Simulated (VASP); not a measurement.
# BeS (F-43m) in VASP: single point with LDA

Aim: the single point of BeS with LDA.

Program: VASP 6.6.1. These are calculated values, not measurements. Logs are shortened: lines on timing, memory, paths and dates and some standing lists are left out, and cuts for length are marked.

## (1) The cell of the first run

It takes space group F-43m (No. 216, cubic). The conventional cell has a = 4.796 Å, b = 4.796 Å, c = 4.796 Å, α = 90.00°, β = 90.00°, γ = 90.00°. Be (site symmetry -43m) has 4 S at 2.08 Å as nearest neighbours. S (site symmetry -43m) has 4 Be at 2.08 Å as nearest neighbours.

## (2) Single point, LDA (cell charge 0.12 on a uniform background (positive: holes))

The input, INCAR:

```
ALGO = Normal
EDIFF = 1E-6
ENCUT = 520
ISIF = 2
ISMEAR = -1
LASPH = T
LCHARG = F
LREAL = F
LWAVE = F
NBANDS = 11
NELECT = 7.88
NELM = 80
PREC = Accurate
SIGMA = 0.026
```

The input, KPOINTS:

```
k-points
0
Gamma
  12 12 12
```

The input, POSCAR:

```
BeS
1.0
    0.0000000000      2.3982014393      2.3982014393
    2.3982014393      0.0000000000      2.3982014393
    2.3982014393      2.3982014393      0.0000000000
Be S
1 1
Direct
    0.0000000000      0.0000000000      0.0000000000
    0.7500000000      0.7500000000      0.7500000000
```

Potentials or basis: VASP PAW LDA potentials, release 64 (Be, S).

The run is started by

```console
> cat potpaw_LDA.64/Be/POTCAR potpaw_LDA.64/S/POTCAR > POTCAR
> mpirun -np 1 vasp_std > vasp.out
```

OUTCAR:

```text
EDIFF = 1E-6
   ENCUT = 520
   ISIF = 2
   ISMEAR = -1
   LASPH = T
   LREAL = F
   NELECT = 7.88
   NELM = 80
   PREC = Accurate

 ion  position               nearest neighbor table
   1  0.000  0.000  0.000-   2 2.08   2 2.08   2 2.08   2 2.08
   2  0.750  0.750  0.750-   1 2.08   1 2.08   1 2.08   1 2.08

  LATTYP: Found a face centered cubic cell.
 ALAT       =     4.7964028786

  Lattice vectors:

 A1 = (   0.0000000000,   2.3982014393,   2.3982014393)
 A2 = (   2.3982014393,   0.0000000000,   2.3982014393)
 A3 = (   2.3982014393,   2.3982014393,   0.0000000000)

Analysis of symmetry for initial positions (statically):
=====================================================================
 Subroutine PRICEL returns:
 Original cell was already a primitive cell.

 Routine SETGRP: Setting up the symmetry group for a
 face centered cubic supercell.

 Subroutine GETGRP returns: Found 24 space group operations
 (whereof 24 operations were pure point group operations)
 out of a pool of 48 trial point group operations.

The static configuration has the point symmetry T_d .

Analysis of symmetry for dynamics (positions and initial velocities):
=====================================================================
 Subroutine PRICEL returns:
 Original cell was already a primitive cell.

 Routine SETGRP: Setting up the symmetry group for a
 face centered cubic supercell.

 Subroutine GETGRP returns: Found 24 space group operations
 (whereof 24 operations were pure point group operations)
 out of a pool of 48 trial point group operations.

The dynamic configuration has the point symmetry T_d .

 Subroutine INISYM returns: Found 24 space group operations
 (whereof 24 operations are pure point group operations),
 and found     1 'primitive' translations

----------------------------------------------------------------------------------------

                                     Primitive cell

  volume of cell :      27.5859

  direct lattice vectors                    reciprocal lattice vectors
     0.000000000  2.398201439  2.398201439    -0.208489575  0.208489575  0.208489575
     2.398201439  0.000000000  2.398201439     0.208489575 -0.208489575  0.208489575
     2.398201439  2.398201439  0.000000000     0.208489575  0.208489575 -0.208489575

  length of vectors
     3.391569001  3.391569001  3.391569001     0.361114538  0.361114538  0.361114538

  position of ions in fractional coordinates (direct lattice)
     0.000000000  0.000000000  0.000000000
     0.750000000  0.750000000  0.750000000

  ion indices of the primitive-cell ions
   primitive index   ion index
                 1           1
                 2           2

----------------------------------------------------------------------------------------

 KPOINTS: k-points

Automatic generation of k-mesh.
 Grid dimensions read from file:
 generate k-points for:   12   12   12

 Generating k-lattice:

  Cartesian coordinates                     Fractional coordinates (reciprocal lattice)
    -0.017374131  0.017374131  0.017374131     0.083333333  0.000000000  0.000000000
     0.017374131 -0.017374131  0.017374131     0.000000000  0.083333333  0.000000000
     0.017374131  0.017374131 -0.017374131     0.000000000  0.000000000  0.083333333

  Length of vectors
     0.030092878  0.030092878  0.030092878

  Shift w.r.t. Gamma in fractional coordinates (k-lattice)
     0.000000000  0.000000000  0.000000000

 Subroutine IBZKPT returns following result:
 ===========================================

 Found     72 irreducible k-points:

 Following reciprocal coordinates:
            Coordinates               Weight
  0.000000  0.000000  0.000000      1.000000
  0.083333  0.000000  0.000000      8.000000
  0.166667  0.000000  0.000000      8.000000
  0.250000  0.000000  0.000000      8.000000
  0.333333  0.000000  0.000000      8.000000
  0.416667  0.000000  0.000000      8.000000
[... 16 lines left out ...]
  0.500000  0.166667  0.000000     24.000000
 -0.416667  0.166667  0.000000     24.000000
 [... further k-points ...]
   k-points           NKPTS =     72   k-points in BZ     NKDIM =     72   number of bands    NBANDS=     11
   number of dos      NEDOS =    301   number of ions     NIONS =      2
   total plane-waves  NPLWV =  21952
   dimension x,y,z NGX =    28 NGY =   28 NGZ =   28
   dimension x,y,z NGXF=    56 NGYF=   56 NGZF=   56
   ions per type =               1   1
   NGX,Y,Z   is equivalent  to a cutoff of  13.72, 13.72, 13.72 a.u.
   NGXF,Y,Z  is equivalent  to a cutoff of  27.45, 27.45, 27.45 a.u.
 SYSTEM =  unknown system
   PREC   = accura    normal or accurate (medium, high low for compatibility)
   ISTART =      0    job   : 0-new  1-cont  2-samecut
   ICHARG =      2    charge: 1-file 2-atom 10-const
   ISPIN  =      1    spin polarized calculation?
   LNONCOLLINEAR =      F non collinear calculations
   LSORBIT =      F    spin-orbit coupling
   LASPH  =      T    aspherical Exc in radial PAW
   ENCUT  =  520.0 eV  38.22 Ry    6.18 a.u.   6.31  6.31  6.31*2*pi/ulx,y,z
   NELM   =     80;   NELMIN=  2; NELMDL= -5     # of ELM steps
   EDIFF  = 0.1E-05   stopping-criterion for ELM
   LREAL  =      F    real-space projection
   EDIFFG = 0.1E-04   stopping-criterion for IOM
   NSW    =      0    number of steps for IOM
   IBRION =     -1    ionic relax: 0-MD 1-quasi-New 2-CG
   NFREE  =      0    steps in history (QN), initial steepest desc. (CG)
   ISIF   =      2    stress and relaxation
   ISYM   =      2    0-nonsym 1-usesym 2-fastsym
   POTIM  = 0.5000    time-step for ionic-motion
   TEBEG  =    0.0;   TEEND  =   0.0 temperature during run
   PSTRESS=    0.0 pullay stress
   NELECT =       7.8800    total number of electrons
   NUPDOWN=      -1.0000    fix difference up-down
   EMIN   =  10.00;   EMAX   =-10.00  energy-range for DOS
   EFERMI =   0.00;   METHOD = LEGACY
   ISMEAR =    -1;   SIGMA  =   0.03  broadening in eV -4-tet -1-fermi 0-gaus
   EFERMI_NEDOS =   21; number of points for ismear=-14 and -15
   IALGO  =     38    algorithm
   IMIX   =      4    mixing-type and parameters
     AMIX     =   0.40;   BMIX     =  1.00
     AMIX_MAG =   1.60;   BMIX_MAG =  1.00
  volume/ion in A,a.u.               =      13.79        93.08
  Fermi-wavevector in a.u.,A,eV,Ry     =   1.078172  2.037449 15.816149  1.162454
  Thomas-Fermi vector in A             =   2.214103
   LORBIT       =      0    0 simple, 1 ext, 2 COOP (PROOUT), +10 PAW based schemes
   GGA     = CA    functional components
   LHFCALC =     F    Hartree Fock is set to
   AEXX    =    0.0000 exact exchange contribution
   IVDW    =     0    specifies the selected vdW correction
   LEPSILON=     F    determine dielectric tensor
   LRPA    =     F    only Hartree local field effects (RPA)
 non-spin polarized calculation
  energy-cutoff  :      520.00
  volume of cell :       27.59
 maximum number of plane-waves:       757
 NGX is ok and might be reduce to    28
   NGX = 13   NGY = 13   NGZ = 13

 number of electron       7.8800001 magnetization

 Free energy of the ion-electron system (eV)
  ---------------------------------------------------
  ext. energy  EPLUGINS =         0.00000000
  ---------------------------------------------------
  free energy    TOTEN  =       -11.63303773 eV

  energy without entropy =      -11.63214931  energy(sigma->0) =      -11.63259352

 E-fermi :   3.8812     XC(G=0): -10.0699

 val. band max:        3.8463141094   @ k =  -0.1667   0.1667   0.0000
 cond. band min:       3.9054831550   @ k =   0.1667   0.0833   0.0000
 fundamental gap:      0.0591690456
 Fermi energy:         3.8811997116

 k-point     1 :       0.0000    0.0000    0.0000
  band No.  band energies     occupation
      1      -9.5416      2.00000
      2       4.3169      0.00000
      3       4.3169      0.00000
      4       4.3169      0.00000
      5       9.9318      0.00000
      6       9.9318      0.00000
      7       9.9318      0.00000
      8      10.3636      0.00000
      9      17.2676      0.00000
     10      17.2676      0.00000
     11      19.3230      0.00000

 k-point     2 :       0.0833    0.0000    0.0000
  band No.  band energies     occupation
      1      -9.4587      2.00000
      2       3.7017      1.99800
      3       4.2171      0.00000
      4       4.2171      0.00000
      5       9.9239      0.00000
      6      10.1103      0.00000
      7      10.1103      0.00000
      8      10.9992      0.00000
      9      16.8501      0.00000
     10      16.8501      0.00000
     11      19.1989      0.00000

 k-point     3 :       0.1667    0.0000    0.0000
  band No.  band energies     occupation
      1      -9.2176      2.00000
      2       2.3682      2.00000
      3       3.9734      0.05609
      4       3.9734      0.05609
      5       9.9216      0.00000
      6      10.5194      0.00000
      7      10.5194      0.00000
      8      12.3418      0.00000
      9      16.2861      0.00000
     10      16.2861      0.00000
     11      18.8723      0.00000

 k-point     4 :       0.2500    0.0000    0.0000
  band No.  band energies     occupation
      1      -8.8453      2.00000
      2       0.9074      2.00000
      3       3.6908      1.99868
      4       3.6908      1.99868
      5       9.9163      0.00000
      6      10.8629      0.00000
      7      10.8629      0.00000
      8      13.7310      0.00000
      9      16.2731      0.00000
     10      16.2731      0.00000
     11      18.5975      0.00000

 k-point     5 :       0.3333    0.0000    0.0000
  band No.  band energies     occupation
      1      -8.4022      2.00000
      2      -0.3929      2.00000
      3       3.4492      2.00000
      4       3.4492      2.00000
      5       9.9043      0.00000
      6      10.9478      0.00000
      7      10.9478      0.00000
      8      14.7955      0.00000
      9      17.0419      0.00000
     10      17.0419      0.00000
     11      18.6610      0.00000
[... 211 lines left out ...]
 k-point    21 :       0.3333    0.1667    0.0000
  band No.  band energies     occupation
      1      -8.4496      2.00000
      2       0.5241      2.00000
      3       2.7627      2.00000
      4       2.8119      2.00000
      5       9.4149      0.00000
      6      11.8892      0.00000
      7      12.0773      0.00000
      8      12.4917      0.00000
      9      16.6939      0.00000
     10      18.4937      0.00000
     11      20.1866      0.00000

 k-point    22 :       0.4167    0.1667    0.0000
  band No.  band energies     occupation
      1      -8.0354      2.00000
      2      -0.5338      2.00000
      3       2.4360      2.00000
      4       2.6603      2.00000
      5       9.5473      0.00000
      6      11.8986      0.00000
      7      12.4207      0.00000
      8      12.8875      0.00000
      9      17.9350      0.00000
     10      19.4081      0.00000
     11      19.8970      0.00000

 k-point    23 :       0.5000    0.1667    0.0000
  band No.  band energies     occupation
      1      -7.7258      2.00000
      2      -1.2080      2.00000
      3       2.1018      2.00000
      4       2.7027      2.00000
      5       9.6638      0.00000
      6      11.8140      0.00000
      7      12.1835      0.00000
      8      14.2479      0.00000
      9      17.8473      0.00000
     10      19.4443      0.00000
     11      20.5133      0.00000

 k-point    24 :      -0.4167    0.1667    0.0000
  band No.  band energies     occupation
      1      -7.6772      2.00000
      2      -1.3064      2.00000
      3       1.8791      2.00000
      4       2.8815      2.00000
      5       9.8831      0.00000
      6      11.7558      0.00000
      7      11.9442      0.00000
      8      15.3501      0.00000
      9      17.2504      0.00000
     10      17.8220      0.00000
     11      20.9791      0.00000

 [... further k-points ...]
[... 5 lines left out ...]
  --------------------------------------------------------------------------------------
  -------------------------------------------------------------------------------------
  Total       -1.2391336     -1.2391336     -1.2391336      0.0000000      0.0000000     -0.0000000
  in kB      -71.9683799    -71.9683799    -71.9683799      0.0000000      0.0000000     -0.0000000
  external PRESSURE =     -71.9683799 kB  Pullay stress =       0.0000000 kB

 VOLUME and BASIS-vectors are now :
 -----------------------------------------------------------------------------
  energy-cutoff  :      520.00
  volume of cell :       27.59
      direct lattice vectors                 reciprocal lattice vectors
     0.000000000  2.398201439  2.398201439    -0.208489575  0.208489575  0.208489575
     2.398201439  0.000000000  2.398201439     0.208489575 -0.208489575  0.208489575
     2.398201439  2.398201439  0.000000000     0.208489575  0.208489575 -0.208489575

 POSITION                                       TOTAL-FORCE (eV/Angst)
 -----------------------------------------------------------------------------------
      0.00000      0.00000      0.00000        -0.000000     -0.000000     -0.000000
      3.59730      3.59730      3.59730         0.000000      0.000000      0.000000
 -----------------------------------------------------------------------------------
    total drift:                                0.000000      0.000000      0.000000

  FREE ENERGIE OF THE ION-ELECTRON SYSTEM (eV)
  ---------------------------------------------------
  free  energy   TOTEN  =       -11.6330377307 eV

  energy  without entropy=      -11.6321493072  energy(sigma->0) =      -11.63259352
```

Run time: 39 s. Hardware: 1 thread of AMD EPYC 7R13 (Zen 3), shared host; peak memory 0.12 GiB.

Results:

```
Free energy            : -11.6330 eV
Band gap on the k mesh : none (metal or under the smearing width)
```

Levels at points of the mesh, in eV from the Fermi level:
| k point | band 2 | band 3 | band 4 | band 5 | band 6 | band 7 |
| --- | --- | --- | --- | --- | --- | --- |
| (0.00, 0.00, 0.00) | 0.44 | 0.44 | 0.44 | 6.05 | 6.05 | 6.05 |
| (0.50, 0.00, 0.00) | -5.56 | -0.64 | -0.64 | 6.00 | 6.96 | 6.96 |
| (0.50, 0.50, 0.00) | -4.72 | -2.32 | -2.32 | 3.40 | 5.31 | 13.37 |

Caveat: the cell carries a net charge on a neutralising background, which shifts energy and pressure; the cell is charged against a uniform background, so pressure and absolute levels hang on convention.
